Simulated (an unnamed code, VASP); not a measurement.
# AlP: VASP beside the unnamed code, part 3 of 3

One calculation is typed for both programs; each brings its own data sets. How far apart do they land? The cell is taken from a series of runs on this material, whose earlier steps may have relaxed, scaled, displaced or heated it; both programs get it as it stands.

VASP 6.6.1 and the unnamed code.

So far: The starting structure; the unnamed code: zone-centre phonons, PBE, pair 1; VASP: zone-centre phonons, PBE, pair 1; Side by side.

### 5. VASP: zone-centre phonons, PBE, pair 2

Level of this step: PBE; plane waves and PAW (Al, P) (VASP).

Second derivatives magnify differences that forces hide, and they need a tight electronic threshold. The cell compared in this pair holds 39.34 Å³, against 41.76 Å³ for the pair before.

INCAR reads:

```
SYSTEM = AlP
PREC = Accurate
ENCUT = 500
EDIFF = 1E-08
NELM = 120
ISMEAR = 0
SIGMA = 0.01
LREAL = .FALSE.
ALGO = Normal
GGA = PE
NBANDS = 10
LORBIT = 11
LWAVE = .FALSE.
LCHARG = .FALSE.
ISIF = 2
IBRION = 8
LEPSILON = .TRUE.
LASPH = .TRUE.
GGA_COMPAT = .FALSE.
EFERMI = MIDGAP
KPAR = 2
```

POSCAR reads:

```
AlP
1.0
    0.1140921347      2.7575275307      2.7575275307
    2.7575275307      0.1140921347      2.7575275307
    2.7575275307      2.7575275307      0.1140921347
Al P
1 1
Direct
    0.9967951805      0.9967951805      0.9967951805
    0.7532048195      0.7532048195      0.7532048195
```

KPOINTS reads:

```
Automatic mesh
0
Gamma
12 12 12
0 0 0
```

The projector-augmented-wave data sets are Al and P (PBE family, release 64).

On the command line:

```bash
$ mpirun -np 2 vasp_std
```

Numbers of over 12 decimals in the logs are rounded to 6 here.

Log:

```text
[... set-up lines as in an earlier step ...]
 entering main loop
       N       E                     dE             d eps       ncg     rms          rms(c)
DAV:   1     0.113342394007E+02    0.11334E+02   -0.30335E+03  3820   0.587E+02
DAV:   2    -0.986946560629E+01   -0.21204E+02   -0.20279E+02  4952   0.911E+01
DAV:   3    -0.106661059000E+02   -0.79664E+00   -0.79533E+00  4802   0.179E+01
DAV:   4    -0.106722325452E+02   -0.61266E-02   -0.61260E-02  4672   0.185E+00
[...]
DAV:  14    -0.102968379306E+02   -0.34070E-07   -0.55872E-08  4192   0.152E-03    0.479E-04
DAV:  15    -0.102968379572E+02   -0.26605E-07   -0.58267E-09  2412   0.419E-04    0.280E-04
DAV:  16    -0.102968379516E+02    0.55956E-08   -0.62270E-10  1978   0.167E-04
   1 F= -.10296838E+02 E0= -.10296838E+02  d E =0.000000E+00
 Linear response reoptimize wavefunctions to high precision
DAV:   1    -0.102968379500E+02    0.16604E-08   -0.11876E-10  2678   0.715E-05
DAV:   2    -0.102968379500E+02   -0.13529E-10   -0.13018E-11  1954   0.280E-05
 Linear response G [H, r] |phi>, progress :
  Direction:   1
[...]
RMM:  11    -0.591814226772E-02    0.29028E-08   -0.93375E-10 16694   0.406E-06    0.194E-06
 first order change of Fermi-energy  -0.31379E+00
 force on displaced ion       1 direction 1 : -10.981   0.117   0.117
 Born effective charge ion    1 direction 1 :   2.217   0.057   0.057
 Linear response progress:
  Degree of freedom:   2/  2
       N       E                     dE             d eps       ncg     rms          rms(c)
RMM:   1    -0.499726123061E-01   -0.49973E-01    0.41691E-02 22386   0.147E+00
RMM:   2    -0.488445146605E-01    0.11281E-02   -0.89303E-04 14767   0.213E-01    0.116E-01
RMM:   3    -0.491980957673E-01   -0.35358E-03   -0.13248E-04 15380   0.606E-02    0.624E-02
RMM:   4    -0.497578537200E-01   -0.55976E-03   -0.96069E-05 15377   0.476E-02    0.156E-02
[...]
RMM:  11    -0.497883824222E-01    0.26862E-07    0.24324E-08 16185   0.140E-05    0.274E-06
RMM:  12    -0.497883961191E-01   -0.13697E-07   -0.11783E-08 16899   0.346E-06    0.227E-06
RMM:  13    -0.497883965498E-01   -0.43072E-09    0.32756E-09 11789   0.184E-06    0.245E-07
 first order change of Fermi-energy   0.31420E+00
 force on displaced ion       2 direction 1 : -10.981   0.117   0.117
 Born effective charge ion    2 direction 1 :  -2.219  -0.057  -0.057
 Born effective charges drift removed
 Linear response finished
```

From OUTCAR (step 5):

```text
  Total        1.3209854      1.3209854      1.3209854     -0.6744139     -0.6744139     -0.6744139
  in kB       53.8057391     53.8057391     53.8057391    -27.4699019    -27.4699019    -27.4699019
  external PRESSURE =      53.8057391 kB  Pullay stress =       0.0000000 kB

 POSITION                                       TOTAL-FORCE (eV/Angst)
 -----------------------------------------------------------------------------------
      5.61111      5.61111      5.61111         0.000698      0.000698      0.000698
      4.23990      4.23990      4.23990        -0.000698     -0.000698     -0.000698
 -----------------------------------------------------------------------------------
    total drift:                               -0.000050     -0.000050     -0.000050

 MACROSCOPIC STATIC DIELECTRIC TENSOR (including local field effects in DFT)
 ------------------------------------------------------
           8.182590     0.124561     0.124561
           0.124561     8.182590     0.124561
           0.124561     0.124561     8.182590
 ------------------------------------------------------

 MACROSCOPIC STATIC DIELECTRIC TENSOR IONIC CONTRIBUTION
 ------------------------------------------------------
           2.066475     0.131302     0.131302
           0.131302     2.066475     0.131302
           0.131302     0.131302     2.066475
 ------------------------------------------------------

[... 2 further parts left out ...]
```

### 6. The unnamed code: zone-centre phonons, PBE, pair 2

The same cell, functional and mesh now go to the unnamed code, which takes its cutoff from its data sets.

The cell is taken from a series of runs on this material, whose earlier steps may have relaxed, scaled, displaced or heated it; both programs get it as it stands.

input.yaml reads:

```yaml
crystal:
  lattice:
    - [0.1140921347, 2.7575275307, 2.7575275307]
    - [2.7575275307, 0.1140921347, 2.7575275307]
    - [2.7575275307, 2.7575275307, 0.1140921347]
  atoms:
    - { symbol: Al, position: [-0.0032048195, -0.0032048195, -0.0032048195] }
    - { symbol: P, position: [0.7532048195, 0.7532048195, 0.7532048195] }
kpoints:
  mp_grid: { grid: [12, 12, 12] }
hamiltonian:
  xc: pbe
  pseudopotentials: { kind: paw, paw: { folder: soft_1 } }
scf:
  occupations: { method: fixed }
output:
  eigenvalues: true
phonons:
  method: dfpt
  dielectric: true
  rigid_motions: translations
```

On the command line:

```bash
$ dft run input.yaml --threads 4 --pin off --max-ram 10240MiB --backend cpu --events-out ev --progress --plain --runs-dir out
```

Log:

```text
[...]
Crystal: 2 atoms, lattice volume = 39.335 Å³
Basis set: ecut = 420 eV, 767 PW (Γ), exchange–correlation on 54×54×54 points (8 copies of the dense FFT grid, shifted against one another)
Bands: 8, of which v1, the nominal top of the filled ones, is band 4 counted from 1 (3 counted from 0)
Symmetry: 6 space group operations
k-points: 476 of 1728 (irreducible under 2 space group operations, time reversal used)
[...]
optical modes at Γ + LO–TO along q̂ = [1.0000, 0.0000, 0.0000]:
      ω (cm⁻¹)  modes    IR ((D/Å)²/amu)
[...]
optical modes at Γ + LO–TO along q̂ = [0.0000, 1.0000, 0.0000]:
      ω (cm⁻¹)  modes    IR ((D/Å)²/amu)
[...]
509.89      1             7.8575
  optical modes at Γ + LO–TO along q̂ = [0.0000, 0.0000, 1.0000]:
      ω (cm⁻¹)  modes    IR ((D/Å)²/amu)
        453.29      1             8.3111
        457.95      1             7.4758
        509.89      1             7.8575
[key lines of the parts left out:]
SCF converged after 8 iterations
Free energy (F): -1294.364222 eV
Fermi energy:    5.586900 eV
```

Run time: 25 s. Hardware: 4 threads of Arm Neoverse V1, shared host; peak memory 0.73 GiB.

### 7. Comparison

Compared:

| quantity | unnamed code | VASP | difference |
| --- | --- | --- | --- |
| ε∞ xx | 8.15 | 8.18 | -0.44 % |
| ε∞ yy | 8.15 | 8.18 | -0.44 % |
| ε∞ zz | 8.15 | 8.18 | -0.44 % |
| Born charge of Al1 (mean of the diagonal) (e) | 2.22 | 2.22 | 0.00 |
| Born charge of P2 (mean of the diagonal) (e) | -2.22 | -2.22 | 0.00 |
| optical mode 1 (cm⁻¹) | 450.9 | 450.2 | +0.15 % |
| optical mode 2 to 3 (cm⁻¹) | 457.9 | 457.5 | +0.10 % |

Modes are paired by rising frequency, not by their patterns, so a pair may set unlike modes beside each other; they are those without the splitting of longitudinal modes.

### 8. VASP: zone-centre phonons, PBE, pair 3

Second derivatives magnify differences that forces hide, and they need a tight electronic threshold. The cell compared in this pair holds 39.93 Å³, against 39.34 Å³ for the pair before.

INCAR is that of step 5.

POSCAR reads:

```
AlP
1.0
    0.0851401020      2.7561112834      2.7561112834
    2.7561112834      0.0851401020      2.7561112834
    2.7561112834      2.7561112834      0.0851401020
Al P
1 1
Direct
    0.9976438588      0.9976438588      0.9976438588
    0.7523561412      0.7523561412      0.7523561412
```

KPOINTS is that of step 5.

On the command line:

```bash
$ mpirun -np 2 vasp_std
```

Log:

```text
[... set-up lines as in an earlier step ...]
 entering main loop
       N       E                     dE             d eps       ncg     rms          rms(c)
DAV:   1     0.115003009953E+02    0.11500E+02   -0.30408E+03  3836   0.587E+02
DAV:   2    -0.988480216484E+01   -0.21385E+02   -0.20435E+02  5002   0.920E+01
DAV:   3    -0.106904785533E+02   -0.80568E+00   -0.80444E+00  4802   0.177E+01
DAV:   4    -0.106968125784E+02   -0.63340E-02   -0.63334E-02  4600   0.187E+00
[...]
DAV:  14    -0.103330375522E+02   -0.26089E-07   -0.52025E-08  4184   0.142E-03    0.483E-04
DAV:  15    -0.103330375745E+02   -0.22311E-07   -0.59774E-09  2510   0.424E-04    0.209E-04
DAV:  16    -0.103330375692E+02    0.53486E-08   -0.50205E-10  1968   0.150E-04
   1 F= -.10333038E+02 E0= -.10333038E+02  d E =0.000000E+00
 Linear response reoptimize wavefunctions to high precision
DAV:   1    -0.103330375674E+02    0.17401E-08   -0.11418E-10  2492   0.688E-05
DAV:   2    -0.103330375675E+02   -0.64801E-11   -0.13256E-11  1956   0.285E-05
 Linear response G [H, r] |phi>, progress :
  Direction:   1
[...]
RMM:  11    -0.588040697652E-02    0.25750E-08   -0.13380E-09 16635   0.405E-06    0.181E-06
 first order change of Fermi-energy   0.38107E+00
 force on displaced ion       1 direction 1 : -10.647   0.119   0.119
 Born effective charge ion    1 direction 1 :   2.222   0.043   0.043
 Linear response progress:
  Degree of freedom:   2/  2
       N       E                     dE             d eps       ncg     rms          rms(c)
RMM:   1    -0.499367759373E-01   -0.49937E-01    0.42436E-02 22426   0.147E+00
RMM:   2    -0.488113835332E-01    0.11254E-02   -0.90088E-04 14740   0.215E-01    0.115E-01
RMM:   3    -0.491603966181E-01   -0.34901E-03   -0.12549E-04 15341   0.598E-02    0.618E-02
RMM:   4    -0.497129940248E-01   -0.55260E-03   -0.92885E-05 15314   0.470E-02    0.152E-02
[...]
RMM:  11    -0.497390537261E-01    0.19362E-07    0.13503E-08 16080   0.127E-05    0.279E-06
RMM:  12    -0.497390659095E-01   -0.12183E-07   -0.10085E-08 16716   0.253E-06    0.239E-06
RMM:  13    -0.497390669171E-01   -0.10076E-08    0.22389E-09 11688   0.111E-06    0.334E-07
 first order change of Fermi-energy  -0.38066E+00
 force on displaced ion       2 direction 1 : -10.645   0.119   0.119
 Born effective charge ion    2 direction 1 :  -2.224  -0.042  -0.042
 Born effective charges drift removed
 Linear response finished
```

OUTCAR, selected parts (step 8):

```text
  Total        0.9754749      0.9754749      0.9754749     -0.5002837     -0.5002837     -0.5002837
  in kB       39.1385576     39.1385576     39.1385576    -20.0726680    -20.0726680    -20.0726680
  external PRESSURE =      39.1385576 kB  Pullay stress =       0.0000000 kB

 POSITION                                       TOTAL-FORCE (eV/Angst)
 -----------------------------------------------------------------------------------
      5.58417      5.58417      5.58417         0.000628      0.000628      0.000628
      4.21121      4.21121      4.21121        -0.000628     -0.000628     -0.000628
 -----------------------------------------------------------------------------------
    total drift:                                0.000019      0.000019      0.000019

 MACROSCOPIC STATIC DIELECTRIC TENSOR (including local field effects in DFT)
 ------------------------------------------------------
           8.148667     0.095151     0.095151
           0.095151     8.148667     0.095151
           0.095151     0.095151     8.148667
 ------------------------------------------------------

 MACROSCOPIC STATIC DIELECTRIC TENSOR IONIC CONTRIBUTION
 ------------------------------------------------------
           2.107416     0.106241     0.106241
           0.106241     2.107416     0.106241
           0.106241     0.106241     2.107416
 ------------------------------------------------------

[... 1 part as in an earlier step ...]

[... 1 further part left out ...]
```

### 9. The unnamed code: zone-centre phonons, PBE, pair 3

The same cell, functional and mesh now go to the unnamed code, which takes its cutoff from its data sets.

The cell is taken from a series of runs on this material, whose earlier steps may have relaxed, scaled, displaced or heated it; both programs get it as it stands.

input.yaml, the sections that differ from step 6:

```yaml
crystal:
  lattice:
    - [0.085140102, 2.7561112834, 2.7561112834]
    - [2.7561112834, 0.085140102, 2.7561112834]
    - [2.7561112834, 2.7561112834, 0.085140102]
  atoms:
    - { symbol: Al, position: [-0.0023561412, -0.0023561412, -0.0023561412] }
    - { symbol: P, position: [0.7523561412, 0.7523561412, 0.7523561412] }
# kpoints, hamiltonian, scf, output, phonons: as in step 6
```

On the command line:

```bash
$ dft run input.yaml --threads 4 --pin off --max-ram 10240MiB --backend cpu --events-out ev --progress --plain --runs-dir out
```

Log:

```text
[...]
Crystal: 2 atoms, lattice volume = 39.932 Å³
Basis set: ecut = 420 eV, 779 PW (Γ), exchange–correlation on 54×54×54 points (8 copies of the dense FFT grid, shifted against one another)
Bands: 8, of which v1, the nominal top of the filled ones, is band 4 counted from 1 (3 counted from 0)
Symmetry: 6 space group operations
k-points: 476 of 1728 (irreducible under 2 space group operations, time reversal used)
[...]
optical modes at Γ + LO–TO along q̂ = [1.0000, 0.0000, 0.0000]:
      ω (cm⁻¹)  modes    IR ((D/Å)²/amu)
[...]
optical modes at Γ + LO–TO along q̂ = [0.0000, 1.0000, 0.0000]:
      ω (cm⁻¹)  modes    IR ((D/Å)²/amu)
[...]
503.36      1             7.8838
  optical modes at Γ + LO–TO along q̂ = [0.0000, 0.0000, 1.0000]:
      ω (cm⁻¹)  modes    IR ((D/Å)²/amu)
        446.15      1             8.2381
        451.09      1             7.6099
        503.36      1             7.8838
[key lines of the parts left out:]
SCF converged after 8 iterations
Free energy (F): -1294.400590 eV
Fermi energy:    5.369886 eV
```

Wall time 25 s (4 threads of Arm Neoverse V1, shared host); peak memory 0.74 GiB.

### 10. Differences

Both answers:

```csv
quantity,unnamed code,VASP,difference
ε∞ xx,8.11,8.15,-0.43 %
ε∞ yy,8.11,8.15,-0.43 %
ε∞ zz,8.11,8.15,-0.43 %
Born charge of Al1 (mean of the diagonal) (e),2.22,2.22,0.00
Born charge of P2 (mean of the diagonal) (e),-2.22,-2.22,0.00
optical mode 1 (cm⁻¹),443.7,443.0,+0.15 %
optical mode 2 to 3 (cm⁻¹),451.1,450.6,+0.12 %
```

Modes are paired by rising frequency, not by their patterns, so a pair may set unlike modes beside each other; they are those without the splitting of longitudinal modes.

### 11. What came out

```yaml
r_m_s_difference_of_the_optical_zone_centre_modes_each_program_s_sorted_by_frequency_zone_centre_phonons_pbe_pair_1: 0.45 cm⁻¹
r_m_s_difference_of_the_optical_zone_centre_modes_each_program_s_sorted_by_frequency_zone_centre_phonons_pbe_pair_2: 0.55 cm⁻¹
r_m_s_difference_of_the_optical_zone_centre_modes_each_program_s_sorted_by_frequency_zone_centre_phonons_pbe_pair_3: 0.57 cm⁻¹
```

**Reading.** The r.m.s. difference of the optical zone-centre modes, each program's sorted by frequency is 0.45 cm⁻¹ (zone-centre phonons, PBE, pair 1). 1 further pair of this series is not shown here. How closely two codes agree says nothing of how well the functional describes the real material.

[Lines on the potential files, build, host, timing and source positions are cut from VASP's logs without a mark.]

[Logs are printed without paths, hosts, clocks, repeated set-up lines and the standing remarks that a program may print on its own settings, such as how far it seeks lower states.]

[Hosts, paths, dates, database ids (printed as entryN), source tags and the programs' standing remarks are cut or masked in the printed files.]

[VASP runs that did not converge can be left out without a line of their own.]
